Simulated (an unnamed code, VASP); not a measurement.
# Na2Te: VASP beside the unnamed code

One calculation is typed for both programs; each brings its own data sets and cutoff. How far apart do they land? The cell comes out of the VASP series on this material, whose earlier steps may have relaxed, scaled or displaced it; both programs get it as it stands.

Main program and level: unnamed code; plane waves, with VASP 6.6.1 beside it; relaxation of cell and atoms at r2SCAN.

## Step 1: Set-up

Symmetry: Fm-3m, No. 225, cubic system. The conventional cell has a = 7.265 Å, b = 7.265 Å, c = 7.265 Å, α = 90.00°, β = 90.00°, γ = 90.00°. Nearest to Te lie 8 Na at 3.15 Å. Nearest to Na lie 4 Te at 3.15 Å. Farther neighbours and most contacts between anions are not listed.

## Step 2: VASP: relaxation of cell and atoms, r2SCAN

The relaxed volume is the usual yardstick between codes: its relative difference is about their pressure difference at one cell divided by the bulk modulus.

Lines of VASP's logs that name or quote its potential files are left out.

Input file INCAR:

```
SYSTEM = Na2Te
PREC = Accurate
ENCUT = 450
EDIFF = 1E-06
NELM = 100
ISMEAR = 1
SIGMA = 0.15
LREAL = .FALSE.
ALGO = Normal
METAGGA = R2SCAN
LASPH = .TRUE.
NBANDS = 16
LORBIT = 11
LWAVE = .FALSE.
LCHARG = .FALSE.
KPAR = 4
IBRION = 2
NSW = 50
ISIF = 3
EDIFFG = -0.006
```

Input file POSCAR:

```
Na2Te
1.0
    0.0000000000      3.6325055383      3.6325055383
    3.6325055383      0.0000000000      3.6325055383
    3.6325055383      3.6325055383      0.0000000000
Te Na
1 2
Direct
    0.0000000000      0.0000000000      0.0000000000
    0.7500000000      0.7500000000      0.7500000000
    0.2500000000      0.2500000000      0.2500000000
```

Input file KPOINTS:

```
Automatic mesh
0
Gamma
8 8 8
0 0 0
```

PAW data sets: Te and Na_pv (PBE family, release 64).

Started as:

```
$ mpirun -np 4 vasp_std
```

Numbers of over 12 decimals in the logs are rounded to 6 here.

Log:

```text
[banner, memory and clock lines left out]
running    4 mpi-ranks, on    1 nodes
 distrk:  each k-point on    1 cores,    4 groups
 distr:  one band on    1 cores,    1 groups

 POSCAR found type information on POSCAR TeNa
 POSCAR found :  2 types and       3 ions
|                                                                             |
|               ----> ADVICE to this user running VASP <----                  |
|                                                                             |
|     You enforced a specific xc type in the INCAR file but a different       |
|     [... a line on the potential file left out ...]
|     I HOPE YOU KNOW WHAT YOU ARE DOING!                                     |
|                                                                             |

 LDA part: xc-table for (None), standard interpolation
 POSCAR, INCAR and KPOINTS ok, starting setup
 FFT: planning ... GRIDC
 FFT: planning ... GRID_SOFT
 FFT: planning ... GRID
 WAVECAR not read
 entering main loop
       N       E                     dE             d eps       ncg     rms          rms(c)
DAV:   1     0.109305257548E+03    0.10931E+03   -0.95604E+03   928   0.109E+03
DAV:   2    -0.299222489768E+02   -0.13923E+03   -0.13614E+03  1024   0.315E+02
DAV:   3    -0.376665996285E+02   -0.77444E+01   -0.77328E+01  1192   0.811E+01
DAV:   4    -0.377888708625E+02   -0.12227E+00   -0.12226E+00  1120   0.112E+01
DAV:   5    -0.377931453436E+02   -0.42745E-02   -0.42745E-02  1296   0.192E+00    0.281E+00
DAV:   6    -0.359558201581E+02    0.18373E+01   -0.65621E-01   968   0.811E+00    0.250E+00
DAV:   7    -0.359178035190E+02    0.38017E-01   -0.49582E-01  1024   0.399E+00    0.127E+00
DAV:   8    -0.359223158473E+02   -0.45123E-02   -0.27580E-02  1048   0.971E-01    0.790E-01
DAV:   9    -0.359251722170E+02   -0.28564E-02   -0.70358E-03   968   0.733E-01    0.366E-01
DAV:  10    -0.359251243058E+02    0.47911E-04   -0.32036E-04  1112   0.105E-01    0.158E-01
DAV:  11    -0.359254679930E+02   -0.34369E-03   -0.19702E-04   992   0.883E-02    0.106E-01
DAV:  12    -0.359253840186E+02    0.83974E-04   -0.10216E-05  1064   0.288E-02    0.142E-02
DAV:  13    -0.359253707601E+02    0.13258E-04   -0.14226E-06  1160   0.607E-03    0.663E-03
DAV:  14    -0.359253640634E+02    0.66966E-05   -0.65041E-08   624   0.211E-03    0.294E-03
DAV:  15    -0.359253627196E+02    0.13439E-05   -0.98342E-09   552   0.944E-04    0.134E-03
DAV:  16    -0.359253619997E+02    0.71987E-06   -0.31425E-09   544   0.491E-04
   1 F= -.35925362E+02 E0= -.35927051E+02  d E =-.359254E+02
[...]
2 F= -.35925398E+02 E0= -.35927083E+02  d E =-.356051E-04
[...]
3 F= -.35925383E+02 E0= -.35927071E+02  d E =-.211561E-04
 curvature:  -0.20 expect dE=-0.125E-04 dE for cont linesearch -0.125E-04
 ZBRENT: interpolating
 opt :   0.7302  next Energy=   -35.925401 (dE=-0.395E-04)
 bond charge predicted
       N       E                     dE             d eps       ncg     rms          rms(c)
DAV:   1    -0.359253959704E+02   -0.12160E-04   -0.26442E-04  1168   0.257E-01    0.215E-02
DAV:   2    -0.359253905827E+02    0.53877E-05   -0.82948E-06  1040   0.411E-02    0.112E-02
DAV:   3    -0.359253913564E+02   -0.77372E-06   -0.46986E-06  1104   0.281E-02
   4 F= -.35925391E+02 E0= -.35927078E+02  d E =-.293567E-04
 curvature:  -0.06 expect dE=-0.764E-07 dE for cont linesearch -0.764E-07
 trial: gam= 0.00000 g(F)=  0.148E-41 g(S)=  0.122E-05 ort =-0.487E-05 (trialstep = 0.946E+00)
 search vector abs. value=  0.122E-05
 reached required accuracy - stopping structural energy minimisation
```

Hardware: 4 MPI ranks of AMD EPYC 7R43 (Zen 3), shared host.

OUTCAR, selected parts (step 2):

```text
ion  position               nearest neighbor table
   1  0.000  0.000  0.000-   2 3.15   2 3.15   2 3.15   3 3.15   3 3.15   3 3.15   3 3.15   2 3.15

  LATTYP: Found a face centered cubic cell.
 ALAT       =     7.2650110766

 Subroutine GETGRP returns: Found 48 space group operations
 (whereof 48 operations were pure point group operations)

The static configuration has the point symmetry O_h .

 Found     29 irreducible k-points:

   k-points           NKPTS =     29   k-points in BZ     NKDIM =     29   number of bands    NBANDS=     16

   dimension x,y,z NGX =    36 NGY =   36 NGZ =   36
   dimension x,y,z NGXF=    72 NGYF=   72 NGZF=   72

   ENCUT  =  450.0 eV  33.07 Ry    5.75 a.u.   8.89  8.89  8.89*2*pi/ulx,y,z

   NELECT =      20.0000    total number of electrons

 k-points in reciprocal lattice and weights: Automatic mesh
   0.00000000  0.00000000  0.00000000       0.002
   0.12500000  0.00000000  0.00000000       0.016
   0.25000000  0.00000000  0.00000000       0.016
   0.37500000  0.00000000  0.00000000       0.016
   0.50000000  0.00000000  0.00000000       0.008
   0.12500000  0.12500000  0.00000000       0.012
   0.25000000  0.12500000  0.00000000       0.047
   0.37500000  0.12500000  0.00000000       0.047
   0.50000000  0.12500000  0.00000000       0.047
[...]
-0.37500000  0.50000000  0.12500000       0.023
  -0.25000000  0.50000000  0.25000000       0.012

 average (electrostatic) potential at core
       1 -96.3746       2 -52.7886       3 -52.7886

 E-fermi :   0.5656

 k-point     1 :       0.0000    0.0000    0.0000
  band No.  band energies     occupation
    ...
      6     -23.2963      2.00000
      7      -8.9094      2.00000
      8       0.5268      1.42280
      9       0.5268      1.42280
     10       0.5268      1.42250
     11       3.2272     -0.00000
     12       6.8583      0.00000
     13       6.8583      0.00000
     14       6.8586      0.00000
     15       8.5404      0.00000
    ...

 k-point     2 :       0.1250    0.0000    0.0000
  band No.  band energies     occupation
    ...
      6     -23.2971      2.00000
      7      -8.8752      2.00000
      8       0.1298      2.00031
      9       0.4968      1.69364
     10       0.4968      1.69342
     11       3.6821      0.00000
     12       6.7466      0.00000
     13       6.9732      0.00000
     14       6.9736      0.00000
     15       8.1617      0.00000
    ...

 k-point     3 :       0.2500    0.0000    0.0000
  band No.  band energies     occupation
    ...
      6     -23.2992      2.00000
      7      -8.7899      2.00000
      8      -0.5569      2.00000
      9       0.4276      2.02961
     10       0.4276      2.02955
     11       4.3838      0.00000
     12       6.7246      0.00000
     13       6.9086      0.00000
     14       6.9088      0.00000
     15       8.2520      0.00000
    ...

  Total        0.0050251      0.0050251      0.0050251      0.0000000     -0.0000000      0.0000000
  in kB        0.0840453      0.0840453      0.0840453      0.0000000     -0.0000000      0.0000000
  external PRESSURE =       0.0840453 kB  Pullay stress =       0.0000000 kB

  energy-cutoff  :      450.00
  volume of cell :       95.79
      direct lattice vectors                 reciprocal lattice vectors
     0.000000000  3.631649497  3.631649497    -0.137678485  0.137678485  0.137678485
     3.631649497  0.000000000  3.631649497     0.137678485 -0.137678485  0.137678485
     3.631649497  3.631649497  0.000000000     0.137678485  0.137678485 -0.137678485

 POSITION                                       TOTAL-FORCE (eV/Angst)
 -----------------------------------------------------------------------------------
      3.63165      3.63165      7.26330         0.000000      0.000000      0.000000
      5.44747      5.44747      5.44747        -0.000000     -0.000000     -0.000000
      1.81582      1.81582      1.81582         0.000000      0.000000      0.000000
 -----------------------------------------------------------------------------------
    total drift:                                0.000000      0.000000      0.000000

  FREE ENERGIE OF THE ION-ELECTRON SYSTEM (eV)
  ---------------------------------------------------
  free  energy   TOTEN  =       -35.9253913564 eV

  energy  without entropy=      -35.9304505886  energy(sigma->0) =      -35.92707777

 reached required accuracy - stopping structural energy minimisation

 total charge
# of ion       s       p       d       tot
------------------------------------------
    1        1.335   2.177   0.001   3.514
    2        0.053   5.982   0.000   6.035
    3        0.053   5.982   0.000   6.035
--------------------------------------------------
tot          1.440  14.142   0.001  15.583

[... 3 further parts left out ...]
```

## Step 3: unnamed code: relaxation of cell and atoms, r2SCAN

The unnamed code runs on its default PAW (the set named soft_2) files.

The same cell, functional, mesh and smearing now go to the unnamed code, which takes its cutoff from its data sets.

Input file input.yaml:

```yaml
crystal:
  lattice:
    - [0.0, 3.6325055383, 3.6325055383]
    - [3.6325055383, 0.0, 3.6325055383]
    - [3.6325055383, 3.6325055383, 0.0]
  atoms:
    - { symbol: Te, position: [0.0, 0.0, 0.0] }
    - { symbol: Na, position: [0.75, 0.75, 0.75] }
    - { symbol: Na, position: [0.25, 0.25, 0.25] }
hamiltonian:
  xc: r2scan
  pseudopotentials: { kind: paw }
kpoints:
  mp_grid: { grid: [8, 8, 8] }
scf:
  occupations: { method: methfessel_paxton, width: 0.15 }
relax:
  f_tol: 0.01
  max_steps: 60
  cell: { stress_tol: 0.05 }
output:
  forces: true
  stress: true
```

Started as:

```
$ dft run input.yaml --threads 4 --pin off --max-ram 9216MiB --backend cpu --events-out ev --progress --plain --runs-dir out
```

Log:

```text
Engine: dft, aarch64-unknown-linux-gnu
Pseudopotentials: kind: paw
Pseudopotential: Te, paw, valence charge 16, recommended cutoff 500 eV (meta_gga), Te.paw
Pseudopotential: Na, paw, valence charge 9, recommended cutoff 500 eV (meta_gga), Na.paw
Functional definition: r2SCAN
  parameter k0 = 0.174
  parameter k1 = 0.065
  parameter a1 = 4.9479
  exchange = r2scan_x(k0 = k0, k1 = k1, a1 = a1)
  correlation = r2scan_c
Crystal: 3 atoms, lattice volume = 95.863 Å³
Basis set: ecut = 500 eV, 2421 PW (Γ), exchange–correlation on 160×160×160 points (64 copies of the dense FFT grid, shifted against one another)
Bands: 21, of which v1, the nominal top of the filled ones, is band 17 counted from 1 (16 counted from 0)
Symmetry: 48 space group operations
Space group: Fm-3m (ITA 225), of the structure as read, at distance tolerance 4.6e-5 Å
k-points: 29 of 512
Non-local potential: Te, projectors of the file, l = 0: 2, l = 1: 2, l = 2: 2, l = 3: 2
Non-local potential: Na, projectors of the file, l = 0: 3, l = 1: 2, l = 2: 1
PAW form: soft (Blöchl's): semilocal exchange-correlation on the pseudo side does not see the compensation charge
PAW frozen core: Te, regenerated for the run's functional (the file was generated under x = pbe(κ = 0.804, μ = 0.219515), c = pbe(β = 0.066725))
PAW frozen core: Na, regenerated for the run's functional (the file was generated under x = pbe(κ = 0.804, μ = 0.219515), c = pbe(β = 0.066725))
PAW one-centre angular grid: Te, 590 points (default); XC on 160 Gauss nodes
PAW one-centre angular grid: Na, 302 points (default); XC on 339 of its mesh's 2595 points in the sphere
Initial density: superposition of atomic densities (neutral atoms: chi_scale 0, normalization atom), corrected by the library's trained network
Initial wavefunctions: pseudopotential atomic-orbital guess
Functional: x = r2scan, c = r2scan; τ floored in thin density (d = 2e-4 eV/Å³)
SCF iter   1: F=—  HF=-9975.427188 eV  |F-HF|=—  |Δ(HF+E_count)|=         —  Δρ=6.06e-3  dr2=1.60e-2  dr2_τ=1.32e-3  ethr=1.77e-3  ⟨swp⟩=5.6  Hψ=2943  notcnv=0
preconditioner: auto → none  [insulator: Δε(μ)=2.678 eV  Ē_g=8.778 eV  σ=0.150 eV  W_gap=1.00  n_scr=14 (ndim 8)  ℏωp=10.7 eV  f_vac=0.160  D(μ)=-0.00/eV (n_scr^D=0)  ε∞_Penn≈2.5]
SCF iter   2: F=—  HF=-9975.434487 eV  |F-HF|=—  |Δ(HF+E_count)|=   7.30e-3  S|Δr|=    0.00e0  Δρ=1.39e-3  dr2=1.16e-3  dr2_τ=3.70e-4  ethr=4.70e-5  ⟨swp⟩=2.0  Hψ=1450  notcnv=0
SCF iter   3: F=—  HF=-9975.435028 eV  |F-HF|=—  |Δ(HF+E_count)|=   5.41e-4  S|Δr|=    0.00e0  Δρ=4.45e-4  dr2=9.57e-5  dr2_τ=1.45e-5  ethr=3.43e-6  ⟨swp⟩=2.0  Hψ=1102  notcnv=0
SCF iter   4: F=—  HF=-9975.435131 eV  |F-HF|=—  |Δ(HF+E_count)|=   1.03e-4  S|Δr|=    0.00e0  Δρ=1.03e-4  dr2=7.52e-6  dr2_τ=4.62e-7  ethr=2.81e-7  ⟨swp⟩=2.1  Hψ=1068  notcnv=0
SCF iter   5: F=—  HF=-9975.435134 eV  |F-HF|=—  |Δ(HF+E_count)|=   3.11e-6  S|Δr|=    0.00e0  Δρ=1.30e-5  dr2=1.65e-7  dr2_τ=9.27e-9  ethr=2.21e-8  ⟨swp⟩=3.0  Hψ=1218  notcnv=0
SCF iter   6: F=-9975.435134 eV  HF=-9975.435134 eV  |F-HF|=1.32e-9  |Δ(HF+E_count)|=   2.82e-8  S|Δr|=    0.00e0  Δρ=1.52e-6  dr2=1.14e-9  dr2_τ=1.77e-10  ethr=2.94e-10  ⟨swp⟩=4.8  Hψ=2039  notcnv=0
SCF 1 converged in 6 iterations: F = -9975.435134 eV  dr2 = 1.14e-9
  greatest PAW one-centre occupation: 1.000 electrons in one spin orbital (limit 2), on the Na atom at site 2 (counted from 0), in its partial waves of l = 0
relax step   1: F+E_penalty+E_count = -9975.43513432 eV  Δ(F+E_penalty+E_count) = +0.000e0 eV  max|allowed force component| = 4.626e-18 eV/Å  Δτ_max = 0.0000 Å  P = +0.118 GPa  Ω = 95.863 Å³  (6 SCF iters, dr2 threshold 1.00e-7 eV, accepted)
[...]
relax step   2: F+E_penalty+E_count = -9975.43527587 eV  Δ(F+E_penalty+E_count) = -1.416e-4 eV  max|allowed force component| = 3.354e-17 eV/Å  Δτ_max = 0.0000 Å  P = +0.048 GPa  Ω = 96.183 Å³  energy of the carried Pulay correction = -2.361e-5 eV  (6 SCF iters, dr2 threshold 3.48e-8 eV, accepted)
[...]
relax step   3: F+E_penalty+E_count = -9975.43529693 eV  Δ(F+E_penalty+E_count) = -2.105e-5 eV  max|allowed force component| = 3.045e-17 eV/Å  Δτ_max = 0.0000 Å  P = +0.048 GPa  Ω = 96.183 Å³  stress off target by 4.79e-2 GPa  SCF on the basis re-selected at this cell (its energy is not comparable with the rows above)  (4 SCF iters)
basis re-selected at this cell: Δ(F+E_penalty+E_count) = -2.105e-5 eV, ΔP = +0.000 GPa vs the last step (what re-selecting the basis moved, of the pressure what is left beyond the Pulay correction that the steps carried, after the strain that the cell walked since its last selection, with what the two solves' SCF thresholds leave and, on support functions, any second-order correction that the steps lacked; it is no m [...]
SCF converged after 4 iterations
Stability not checked: this state was not tested for a lower state beside it, because cold or Methfessel-Paxton smearing, or corrected tetrahedra, fill the levels in a way that the test cannot read (fill_not_monotonic; see scf.lower_state_search)
Free energy (F): -9975.435297 eV
Harris-Foulkes:  -9975.435297 eV  (|F-HF|=7.28e-12)
Internal energy: -9975.435297 eV  (E = F + TS)
E sigma→0 (E₀):  -9975.435297 eV
Fermi energy:    3.930355 eV
Step filling:    the computed levels leave a gap of 2.6746 eV = 17.8 smearing widths at the electron count; against every level under it full and every level over it empty, smearing changes F+E_penalty+E_count by +9.49e-36 meV and its σ→0 estimate by -3.71e-34 meV
--- Per-component energies (eV) ---
  E_band       = -786.120674
  E_kinetic    = 422.850864
  E_local      = -4332.579952  (includes V_loc(G=0)·N_el)
  E_nonlocal   = -77.883826
  E_hartree    = 1953.190111
  E_xc         = -189.304170
  E_vxc        = -222.798089  (∫ρ·V_xc dr)
  E_paw        = -5222.753835  (= ΣΔE_a)
  E_vpaw       = -498.738631  (= ΣTr[D̂ρ^β])
  E_aug_tail   = -0.000039  (compensation charges beyond the density's cutoff)
  E_vtau       = 16.648870  (kinetic-family band-sum trace: ∫τ·v_τ [+ j·A + Jᵃ·Aᵃ] dr)
  E_ewald      = -2529.186770
  E_core_change = 0.232321  (= ΣΔE_core)
  E_smearing   = 0.000000  (= −TS)
  E_closure    = 0.000000  (closes the sum)
  Σ components = -9975.435297   (vs F -9975.435297, Δ=0.00e0)
--- Forces (eV/Å), atoms counted from 1 ---
  atom   1  Te    -0.00000000    -0.00000000     0.00000000
  atom   2  Na     0.00000000    -0.00000000    -0.00000000
  atom   3  Na    -0.00000000     0.00000000     0.00000000
  max |Σ_I F_I| component: 5.78e-18 eV/Å
--- Stress (GPa, compression-positive) ---
        0.047873      -0.000000      -0.000000
       -0.000000       0.047873      -0.000000
       -0.000000      -0.000000       0.047873
  P = ⅓ Tr σ = 0.0479 GPa (0.479 kbar)
--- Relaxed structure (2 steps of the walk, 2 accepted, 1 SCFs on fresh bases) ---
  F+E_penalty+E_count = -9975.43529693 eV   max|allowed force component| = 3.045e-17 eV/Å   (the final SCF, on the basis selected at the relaxed cell)
  cell:  # Å, volume = 96.1827 Å³
    - [0, 3.636545, 3.636545]
    - [3.636545, 0, 3.636545]
    - [3.636545, 3.636545, 0]
  atoms:
    - { symbol: Te, position: [0, 0, 0] }
    - { symbol: Na, position: [0.75, 0.75, 0.75] }
    - { symbol: Na, position: [0.250000, 0.250000, 0.250000] }
```

Elapsed: 5.8 s, on 4 threads of Arm Neoverse V2, shared host; peak memory 0.74 GiB.

## Step 4: Comparison

Known differences besides the PAW data sets themselves: VASP keeps PBE cores, the unnamed code makes them for the functional; both relaxations stop at a tolerance, which leaves soft axes loose, and VASP keeps its plane-wave basis; the data sets hold 34 valence electrons in the unnamed code (default PAW (the set named soft_2) files) and 20 in VASP; the cutoff is 500 eV in the unnamed code and 450 eV in VASP; the unnamed code adds a Pulay correction to the stress that steers its cell, VASP none. Total energies have different zeros and are not compared.

Compared:

```csv
quantity,unnamed code,VASP,difference
volume (Å³),96.18,95.79,+0.40 %
"edge a after relaxation, in the typed setting (Å)",5.143,5.136,+0.14 %
```

The walks stopped with 0.05 GPa left in the unnamed code and 0.01 GPa in VASP; each walk ends within a tolerance, so the volume difference is uncertain by about these residues over the bulk modulus, most in soft cells.

## Step 5: What came out

```yaml
difference_in_volume_relaxation_of_cell_and_atoms_r2scan: 0.40 %
```

The difference in volume is 0.40 % (relaxation of cell and atoms, r2SCAN), within the 1.2 % picked in this series as the mark of a large difference, as far as the stopping tolerances let one tell. 1 further run on this material is not shown. Differences of this kind measure data sets and numerical settings, not the functional's error against experiment.

[Lines on the potential files, build, host, timing and source positions are cut from VASP's logs without a mark.]

[Logs are printed without paths, hosts, clocks, repeated set-up lines and the standing remarks that a program may print on its own settings, such as how far it seeks lower states.]

[Hosts, paths, dates, database ids (printed as entryN), source tags and the programs' standing remarks are cut or masked in the printed files.]
